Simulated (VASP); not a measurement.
# ScB2 (P6/mmm) in VASP: further runs

Runs on ScB2. Level: r2SCAN. Tasks: single point, relaxation of shape and atoms at fixed volume.

Program: VASP 6.6.1. These are calculated values, not measurements. Logs are shortened: lines on timing, memory, paths and dates and some standing lists are left out, and cuts for length are marked.

### Step 1. The cell of the first run

It takes space group P6/mmm (No. 191, hexagonal). Conventional cell: a = 3.114 Å, b = 3.114 Å, c = 3.483 Å, α = 90.00°, β = 90.00°, γ = 120.00°. Within 3.3 Å of Sc (site symmetry 6/mmm) lie 12 B at 2.50 Å and 6 Sc at 3.11 Å. B (site symmetry -6m2) has 3 B at 1.80 Å within 2.4 Å.

### Step 2. Single point, r2SCAN (9.75 Å³/atom)

POSCAR reads:

```
ScB2
1.0
    3.1139359447      0.0000000000      0.0000000000
   -1.5569679724      2.6967476339      0.0000000000
    0.0000000000      0.0000000000      3.4833464746
Sc B
1 2
Direct
    0.0000000000      0.0000000000      0.0000000000
    0.3333333333      0.6666666667      0.5000000000
    0.6666666667      0.3333333333      0.5000000000
```

INCAR.step1 reads:

```
PREC = Accurate ; ENCUT = 520
ISMEAR = 0 ; SIGMA = 0.1
LREAL = False ; LASPH = True
NELM = 100 ; NBANDS = 16
GGA = PE ; ALGO = Normal
EDIFF = 1E-4 ; LWAVE = True
LCHARG = False
```

INCAR.step2 reads:

```
PREC = Accurate ; ENCUT = 520
EDIFF = 1E-6 ; ISMEAR = 0
SIGMA = 0.1 ; LREAL = False
LASPH = True ; NELM = 100
ALGO = Normal ; ISIF = 2
LWAVE = False ; LCHARG = False
METAGGA = R2SCAN ; LMIXTAU = True
NBANDS = 16 ; ISTART = 1
```

KPOINTS reads:

```
regular mesh
0
Gamma
  15 15 12
```

Potentials or basis: VASP PAW PBE potentials, release 64 (Sc_sv, B).

On the command line:

```bash
> cat potpaw_PBE.64/Sc_sv/POTCAR potpaw_PBE.64/B/POTCAR > POTCAR
> cp INCAR.step1 INCAR
> mpirun -np 1 vasp_std > vasp.out
> cp INCAR.step2 INCAR
> mpirun -np 1 vasp_std > vasp.out
```

OUTCAR:

```text
PREC = Accurate
   ENCUT = 520
   EDIFF = 1E-6
   ISMEAR = 0
   LREAL = False
   LASPH = True
   NELM = 100
   ISIF = 2
   METAGGA = R2SCAN
   ISTART = 1

 ion  position               nearest neighbor table
   1  0.000  0.000  0.000-   2 2.50   3 2.50   2 2.50   3 2.50   3 2.50   3 2.50   2 2.50   2 2.50
                             3 2.50   3 2.50   2 2.50   2 2.50
   2  0.333  0.667  0.500-   3 1.80   3 1.80   3 1.80   1 2.50   1 2.50   1 2.50   1 2.50   1 2.50
                             1 2.50
   3  0.667  0.333  0.500-   2 1.80   2 1.80   2 1.80   1 2.50   1 2.50   1 2.50   1 2.50   1 2.50
                             1 2.50

  LATTYP: Found a hexagonal cell.
 ALAT       =     3.1139359447
 C/A-ratio  =     1.1186313837

  Lattice vectors:

 A1 = (   3.1139359447,   0.0000000000,   0.0000000000)
 A2 = (  -1.5569679724,   2.6967476339,   0.0000000000)
 A3 = (   0.0000000000,   0.0000000000,   3.4833464746)

Analysis of symmetry for initial positions (statically):
=====================================================================
 Subroutine PRICEL returns:
 Original cell was already a primitive cell.

 Routine SETGRP: Setting up the symmetry group for a
 hexagonal supercell.

 Subroutine GETGRP returns: Found 24 space group operations
 (whereof 24 operations were pure point group operations)
 out of a pool of 24 trial point group operations.

The static configuration has the point symmetry D_6h.

Analysis of symmetry for dynamics (positions and initial velocities):
=====================================================================
 Subroutine PRICEL returns:
 Original cell was already a primitive cell.

 Routine SETGRP: Setting up the symmetry group for a
 hexagonal supercell.

 Subroutine GETGRP returns: Found 24 space group operations
 (whereof 24 operations were pure point group operations)
 out of a pool of 24 trial point group operations.

The dynamic configuration has the point symmetry D_6h.

 Subroutine INISYM returns: Found 24 space group operations
 (whereof 24 operations are pure point group operations),
 and found     1 'primitive' translations

----------------------------------------------------------------------------------------

                                     Primitive cell

  volume of cell :      29.2514

  direct lattice vectors                    reciprocal lattice vectors
     3.113935945  0.000000000  0.000000000     0.321136985  0.185408525  0.000000000
    -1.556967972  2.696747634  0.000000000     0.000000000  0.370817049  0.000000000
     0.000000000  0.000000000  3.483346475     0.000000000  0.000000000  0.287080257

  length of vectors
     3.113935945  3.113935945  3.483346475     0.370817049  0.370817049  0.287080257

  position of ions in fractional coordinates (direct lattice)
     0.000000000  0.000000000  0.000000000
     0.333333333  0.666666667  0.500000000
     0.666666667  0.333333333  0.500000000

  ion indices of the primitive-cell ions
   primitive index   ion index
                 1           1
                 2           2
                 3           3

----------------------------------------------------------------------------------------

 KPOINTS: regular mesh

Automatic generation of k-mesh.
 Grid dimensions read from file:
 generate k-points for:   15   15   12

 Generating k-lattice:

  Cartesian coordinates                     Fractional coordinates (reciprocal lattice)
     0.021409132  0.012360568  0.000000000     0.066666667  0.000000000  0.000000000
     0.000000000  0.024721137  0.000000000     0.000000000  0.066666667  0.000000000
     0.000000000  0.000000000  0.023923355     0.000000000  0.000000000  0.083333333

  Length of vectors
     0.024721137  0.024721137  0.023923355

  Shift w.r.t. Gamma in fractional coordinates (k-lattice)
     0.000000000  0.000000000  0.000000000

 Subroutine IBZKPT returns following result:
 ===========================================

 Found    189 irreducible k-points:

 Following reciprocal coordinates:
            Coordinates               Weight
  0.000000  0.000000  0.000000      1.000000
  0.066667 -0.000000  0.000000      6.000000
  0.133333  0.000000  0.000000      6.000000
  0.200000  0.000000  0.000000      6.000000
  0.266667  0.000000  0.000000      6.000000
  0.333333  0.000000  0.000000      6.000000
[... 16 lines left out ...]
  0.333333  0.200000  0.000000     12.000000
  0.400000  0.200000  0.000000      6.000000
 [... further k-points ...]
   k-points           NKPTS =    189   k-points in BZ     NKDIM =    189   number of bands    NBANDS=     16
   number of dos      NEDOS =    301   number of ions     NIONS =      3
   total plane-waves  NPLWV =  16128
   dimension x,y,z NGX =    24 NGY =   24 NGZ =   28
   dimension x,y,z NGXF=    48 NGYF=   48 NGZF=   56
   ions per type =               1   2
   NGX,Y,Z   is equivalent  to a cutoff of  12.81, 12.81, 13.36 a.u.
   NGXF,Y,Z  is equivalent  to a cutoff of  25.63, 25.63, 26.73 a.u.
 SYSTEM =  unknown system
   PREC   = accura    normal or accurate (medium, high low for compatibility)
   ISTART =      1    job   : 0-new  1-cont  2-samecut
   ICHARG =      0    charge: 1-file 2-atom 10-const
   ISPIN  =      1    spin polarized calculation?
   LNONCOLLINEAR =      F non collinear calculations
   LSORBIT =      F    spin-orbit coupling
   LASPH  =      T    aspherical Exc in radial PAW
   ENCUT  =  520.0 eV  38.22 Ry    6.18 a.u.   5.79  5.79  6.48*2*pi/ulx,y,z
   NELM   =    100;   NELMIN=  2; NELMDL=  0     # of ELM steps
   EDIFF  = 0.1E-05   stopping-criterion for ELM
   LREAL  =      F    real-space projection
   EDIFFG = 0.1E-04   stopping-criterion for IOM
   NSW    =      0    number of steps for IOM
   IBRION =     -1    ionic relax: 0-MD 1-quasi-New 2-CG
   NFREE  =      0    steps in history (QN), initial steepest desc. (CG)
   ISIF   =      2    stress and relaxation
   ISYM   =      2    0-nonsym 1-usesym 2-fastsym
   POTIM  = 0.5000    time-step for ionic-motion
   TEBEG  =    0.0;   TEEND  =   0.0 temperature during run
   PSTRESS=    0.0 pullay stress
   NELECT =      17.0000    total number of electrons
   NUPDOWN=      -1.0000    fix difference up-down
   EMIN   =  10.00;   EMAX   =-10.00  energy-range for DOS
   EFERMI =   0.00;   METHOD = LEGACY
   ISMEAR =     0;   SIGMA  =   0.10  broadening in eV -4-tet -1-fermi 0-gaus
   EFERMI_NEDOS =   21; number of points for ismear=-14 and -15
   IALGO  =     38    algorithm
   IMIX   =      4    mixing-type and parameters
     AMIX     =   0.40;   BMIX     =  1.00
     AMIX_MAG =   1.60;   BMIX_MAG =  1.00
  volume/ion in A,a.u.               =       9.75        65.80
  Fermi-wavevector in a.u.,A,eV,Ry     =   1.366183  2.581712 25.394680  1.866456
  Thomas-Fermi vector in A             =   2.492346
   LORBIT       =      0    0 simple, 1 ext, 2 COOP (PROOUT), +10 PAW based schemes
   METAGGA = R2SCAN    functional components
   LHFCALC =     F    Hartree Fock is set to
   AEXX    =    0.0000 exact exchange contribution
   IVDW    =     0    specifies the selected vdW correction
   LEPSILON=     F    determine dielectric tensor
   LRPA    =     F    only Hartree local field effects (RPA)
 non-spin polarized calculation
 Gauss-broadening in eV      SIGMA  =   0.10
  energy-cutoff  :      520.00
  volume of cell :       29.25
 maximum number of plane-waves:       804
 NGX is ok and might be reduce to    24
   NGX = 11   NGY = 11   NGZ = 13

 number of electron      17.0000003 magnetization

 Free energy of the ion-electron system (eV)
  ---------------------------------------------------
  ext. energy  EPLUGINS =         0.00000000
  ---------------------------------------------------
  free energy    TOTEN  =       -28.72380894 eV

  energy without entropy =      -28.71965330  energy(sigma->0) =      -28.72173112

 E-fermi :   6.3576     XC(G=0): -12.8448

 val. band max:        6.3503499641   @ k =   0.2667   0.0667   0.3333
 cond. band min:       6.3665983162   @ k =   0.2000   0.1333   0.4167
 fundamental gap:      0.0162483521
 Fermi energy:         6.3575950507

 k-point     1 :       0.0000    0.0000    0.0000
  band No.  band energies     occupation
      1     -43.9639      2.00000
      2     -21.7402      2.00000
      3     -21.3969      2.00000
      4     -21.3969      2.00000
      5      -6.2837      2.00000
      6       4.5194      2.00000
[... 8 lines left out ...]
     15      13.2977      0.00000
     16      13.7265      0.00000

 k-point     2 :       0.0667   -0.0000    0.0000
  band No.  band energies     occupation
      1     -43.9604      2.00000
      2     -21.7354      2.00000
      3     -21.4231      2.00000
      4     -21.4025      2.00000
      5      -6.1952      2.00000
      6       4.4888      2.00000
[... 8 lines left out ...]
     15      13.8377      0.00000
     16      14.0661      0.00000

 k-point     3 :       0.1333    0.0000    0.0000
  band No.  band energies     occupation
      1     -43.9506      2.00000
      2     -21.7220      2.00000
      3     -21.4963      2.00000
      4     -21.4183      2.00000
      5      -5.9335      2.00000
      6       4.2277      2.00000
[... 8 lines left out ...]
     15      14.9909      0.00000
     16      15.0344      0.00000

 k-point     4 :       0.2000    0.0000    0.0000
  band No.  band energies     occupation
      1     -43.9362      2.00000
      2     -21.7021      2.00000
      3     -21.6024      2.00000
      4     -21.4414      2.00000
      5      -5.5092      2.00000
      6       3.1545      2.00000
[... 8 lines left out ...]
     15      14.8816      0.00000
     16      16.2670      0.00000
[... 324 lines left out ...]
 k-point    22 :       0.2667    0.2000    0.0000
  band No.  band energies     occupation
      1     -43.8879      2.00000
      2     -21.8599      2.00000
      3     -21.6359      2.00000
      4     -21.6038      2.00000
      5      -3.3318      2.00000
      6       0.4010      2.00000
[... 8 lines left out ...]
     15      15.7000      0.00000
     16      17.3183      0.00000

 k-point    23 :       0.3333    0.2000    0.0000
  band No.  band energies     occupation
      1     -43.8799      2.00000
      2     -21.8920      2.00000
      3     -21.6400      2.00000
      4     -21.6249      2.00000
      5      -2.4898      2.00000
      6      -0.5394      2.00000
[... 8 lines left out ...]
     15      16.0590      0.00000
     16      17.3247      0.00000

 k-point    24 :       0.4000    0.2000    0.0000
  band No.  band energies     occupation
      1     -43.8771      2.00000
      2     -21.9028      2.00000
      3     -21.6533      2.00000
      4     -21.6210      2.00000
      5      -1.7350      2.00000
      6      -1.3374      2.00000
[... 8 lines left out ...]
     15      16.2714      0.00000
     16      17.2803      0.00000

 [... further k-points ...]
[... 5 lines left out ...]
  --------------------------------------------------------------------------------------
  -------------------------------------------------------------------------------------
  Total        1.3070200      1.3070200      1.3764512     -0.0000000     -0.0000000     -0.0000000
  in kB       71.5889785     71.5889785     75.3919099     -0.0000000     -0.0000000     -0.0000000
  external PRESSURE =      72.8566223 kB  Pullay stress =       0.0000000 kB

 VOLUME and BASIS-vectors are now :
 -----------------------------------------------------------------------------
  energy-cutoff  :      520.00
  volume of cell :       29.25
      direct lattice vectors                 reciprocal lattice vectors
     3.113935945  0.000000000  0.000000000     0.321136985  0.185408525  0.000000000
    -1.556967972  2.696747634  0.000000000     0.000000000  0.370817049  0.000000000
     0.000000000  0.000000000  3.483346475     0.000000000  0.000000000  0.287080257

 POSITION                                       TOTAL-FORCE (eV/Angst)
 -----------------------------------------------------------------------------------
      0.00000      0.00000      0.00000         0.000000      0.000000      0.000000
     -0.00000      1.79783      1.74167         0.000000      0.000000     -0.000000
      1.55697      0.89892      1.74167        -0.000000     -0.000000      0.000000
 -----------------------------------------------------------------------------------
    total drift:                               -0.000000      0.000000     -0.000000

  FREE ENERGIE OF THE ION-ELECTRON SYSTEM (eV)
  ---------------------------------------------------
  free  energy   TOTEN  =       -28.7238089352 eV

  energy  without entropy=      -28.7196533022  energy(sigma->0) =      -28.72173112
```

Wall time 5.4 min (1 thread of Intel Xeon 8259CL, shared host); peak memory 0.22 GiB.

What came out:

```yaml
Free_energy: -28.7238 eV
Pressure: 7.3 GPa
Band_gap_on_the_k_mesh: zero (an odd number of electrons rules out a gap without spin polarisation)
```

Stress tensor (GPa, compression positive):
```
7.16 0.00 0.00
0.00 7.16 0.00
0.00 0.00 7.54
```

Levels at points of the mesh, in eV from the Fermi level:
| k point | band 6 | band 7 | band 8 | band 9 | band 10 | band 11 |
| --- | --- | --- | --- | --- | --- | --- |
| (0.00, 0.00, 0.00) | -1.84 | -1.00 | -1.00 | -0.34 | 4.41 | 4.41 |
| (0.00, 0.00, 0.50) | -6.31 | 0.43 | 0.43 | 2.12 | 2.12 | 2.65 |

Caveat: the cell stands under pressure; the PAW data sets were made with another functional, which shifts forces and pressure a little.

### Step 3. Single point, r2SCAN (10.35 Å³/atom)

This run uses another cell than the first one, of 10.35 Å³/atom.

POSCAR reads:

```
ScB2
1.0
    3.1712414878      0.0000000000      0.0000000000
   -1.5856207439      2.7463756899      0.0000000000
    0.0000000000      0.0000000000      3.5663411519
Sc B
1 2
Direct
    0.0000000000      0.0000000000      0.0000000000
    0.3333333333      0.6666666667      0.5000000000
    0.6666666667      0.3333333333      0.5000000000
```

INCAR.step1 reads:

```
ALGO = Normal
EDIFF = 1E-4
ENCUT = 520
GGA = PE
ISMEAR = 0
LASPH = T
LCHARG = F
LREAL = F
LWAVE = T
NBANDS = 16
NELM = 80
PREC = Accurate
SIGMA = 0.1
```

INCAR.step2 reads:

```
ALGO = Normal
EDIFF = 1E-6
ENCUT = 520
ISIF = 2
ISMEAR = 0
ISTART = 1
LASPH = T
LCHARG = F
LMIXTAU = T
LREAL = F
LWAVE = F
METAGGA = R2SCAN
NBANDS = 16
NELM = 80
PREC = Accurate
SIGMA = 0.1
```

KPOINTS reads:

```
k-points
0
Gamma
  15 15 12
```

Potentials or basis: VASP PAW PBE potentials, release 64 (Sc_sv, B).

On the command line:

```bash
> cat potpaw_PBE.64/Sc_sv/POTCAR potpaw_PBE.64/B/POTCAR > POTCAR
> cp INCAR.step1 INCAR
> mpirun -np 1 vasp_std > vasp.out
> cp INCAR.step2 INCAR
> mpirun -np 1 vasp_std > vasp.out
```

It took 6 min on 1 thread of Intel Xeon 8259CL, shared host; peak memory 0.22 GiB.

The run converged. Its results:

| Item | Value |
| --- | --- |
| Free energy | -28.7370 eV |
| Pressure | -4.7 GPa |
| Band gap on the k mesh | zero (an odd number of electrons rules out a gap without spin polarisation) |

Stress tensor (GPa, compression positive):
```
-4.76  0.00  0.00
 0.00 -4.76  0.00
 0.00  0.00 -4.43
```

Levels at points of the mesh, in eV from the Fermi level:
| k point | band 4 | band 5 | band 6 | band 7 | band 8 | band 9 | band 10 | band 11 | band 12 | band 13 |
| --- | --- | --- | --- | --- | --- | --- | --- | --- | --- | --- |
| (0.00, 0.00, 0.00) | -28.07 | -12.40 | -1.93 | -0.96 | -0.96 | -0.36 | 4.10 | 4.10 | 4.89 | 4.89 |
| (0.00, 0.00, 0.50) | -28.06 | -10.94 | -6.19 | 0.38 | 0.38 | 2.04 | 2.04 | 2.49 | 2.49 | 3.18 |

Caveat: the cell stands under tension; the PAW data sets were made with another functional, which shifts forces and pressure a little.

(Continued in part 2 of 2.)
